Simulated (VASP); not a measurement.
HgTe (zinc blende): the lattice constant a from VASP (plane waves, PAW) at several levels of theory. Static lattice. The measured value holds thermal and zero-point effects that the static calculation lacks.

| level | lattice constant a (Å) | error against measurement |
|---|---|---|
| LDA | 6.449 | -0.2 % |
| PBE | 6.656 | +3.0 % |
| PBEsol | 6.517 | +0.9 % |
| RPBE | 6.761 | +4.7 % |
| AM05 | 6.545 | +1.3 % |
| PBE-D3(BJ) | 6.551 | +1.4 % |
| PBE-D4 | 6.547 | +1.4 % |
| optB88-vdW | 6.637 | +2.7 % |
| rev-vdW-DF2 | 6.596 | +2.1 % |
| revTPSS | 6.580 | +1.9 % |
| SCAN | 6.489 | +0.4 % |
| r2SCAN | 6.578 | +1.8 % |
| r2SCAN+rVV10 | 6.541 | +1.3 % |
| HSE06 | 6.565 | +1.6 % |
| HSEsol | 6.480 | +0.3 % |

Measured: 6.460 Å (as given by R. J. Cava et al., Journal of Materials Chemistry C (2013), arXiv:1302.1059).

The cell of the LDA run:

HgTe has the cubic space group F-43m (No. 216), the zinc blende structure, Pearson symbol cF8. Cell: a = b = c = 6.4487 Å, α = β = γ = 90.00°. Hg on 4a is surrounded by 4 Te at 2.792 Å (tetrahedral). Te on 4d has 4 Hg at 2.792 Å (tetrahedral). (Neighbours: up to the widest gap in distance over summed covalent radii, below 1.35, at either atom; cation-cation and far metal-metal contacts left out.)
(The calculation used a cell of 2 atoms; values per cell refer to that cell.)

Only levels that ran to the end are used. Left out are those held back, those with too coarse a band path, GW runs whose mesh misses a band edge, hybrids' fits of cells that aren't cubic and levels without matching references; a question may draw on a part of the rest.

The compound is HgTe in the zinc blende structure.
